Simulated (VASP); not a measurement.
The cell holds one Ni (fcc) (100) slab, with vacuum along c, ions free to move until forces fall under 0.03 eV/Å, no reconstruction beyond this cell, dipole correction on.

Input:

```xyz
8
Lattice="2.4861 0.0000 0.0000 0.0000 2.4861 0.0000 0.0000 0.0000 29.0465" Properties=species:S:1:pos:R:3 pbc="T T T"
Ni     2.4861     1.2431     8.4074
Ni     1.2431     0.0000    10.1021
Ni     0.0000     1.2431    11.8776
Ni     1.2431     0.0000    13.6419
Ni     0.0000     1.2431    15.4046
Ni     1.2431     0.0000    17.1689
Ni     0.0000     1.2431    18.9444
Ni     1.2431     0.0000    20.6391
```
Starting moments (μB, in the order of the record's atoms Ni Ni Ni Ni Ni Ni Ni Ni): 0.8 0.8 0.8 0.8 0.8 0.8 0.8 0.8.

Level of theory: PBE GGA, VASP's PBE PAW potentials (set 64) (plane waves; VASP 6.6.1). Settings: 400 eV cut-off, 11×11×1 Γ-centred mesh, first-order Methfessel-Paxton smearing of 0.10 eV, potentials Ni.

Slab and bulk use different k-meshes, so the surface energy is good to a few per cent at best.

Task: Predict its surface energy, work function, band gap (on the k-mesh), cell moment.

Result: 
| Item | Value |
|---|---|
| surface energy | 2.22 J/m² |
| work function | 4.92 eV |
| band gap (on the k-mesh) | none (metal, semimetal or under 0.01 eV) |
| cell moment | 5.27 μB |

Measured: work function 5.17 eV (computed value off by -0.25 eV), as given by Richard Tran et al., Surface Science (2019), arXiv:1902.07811.

The cell is a thin slab with vacuum, built from Ni (fcc): (100) face.
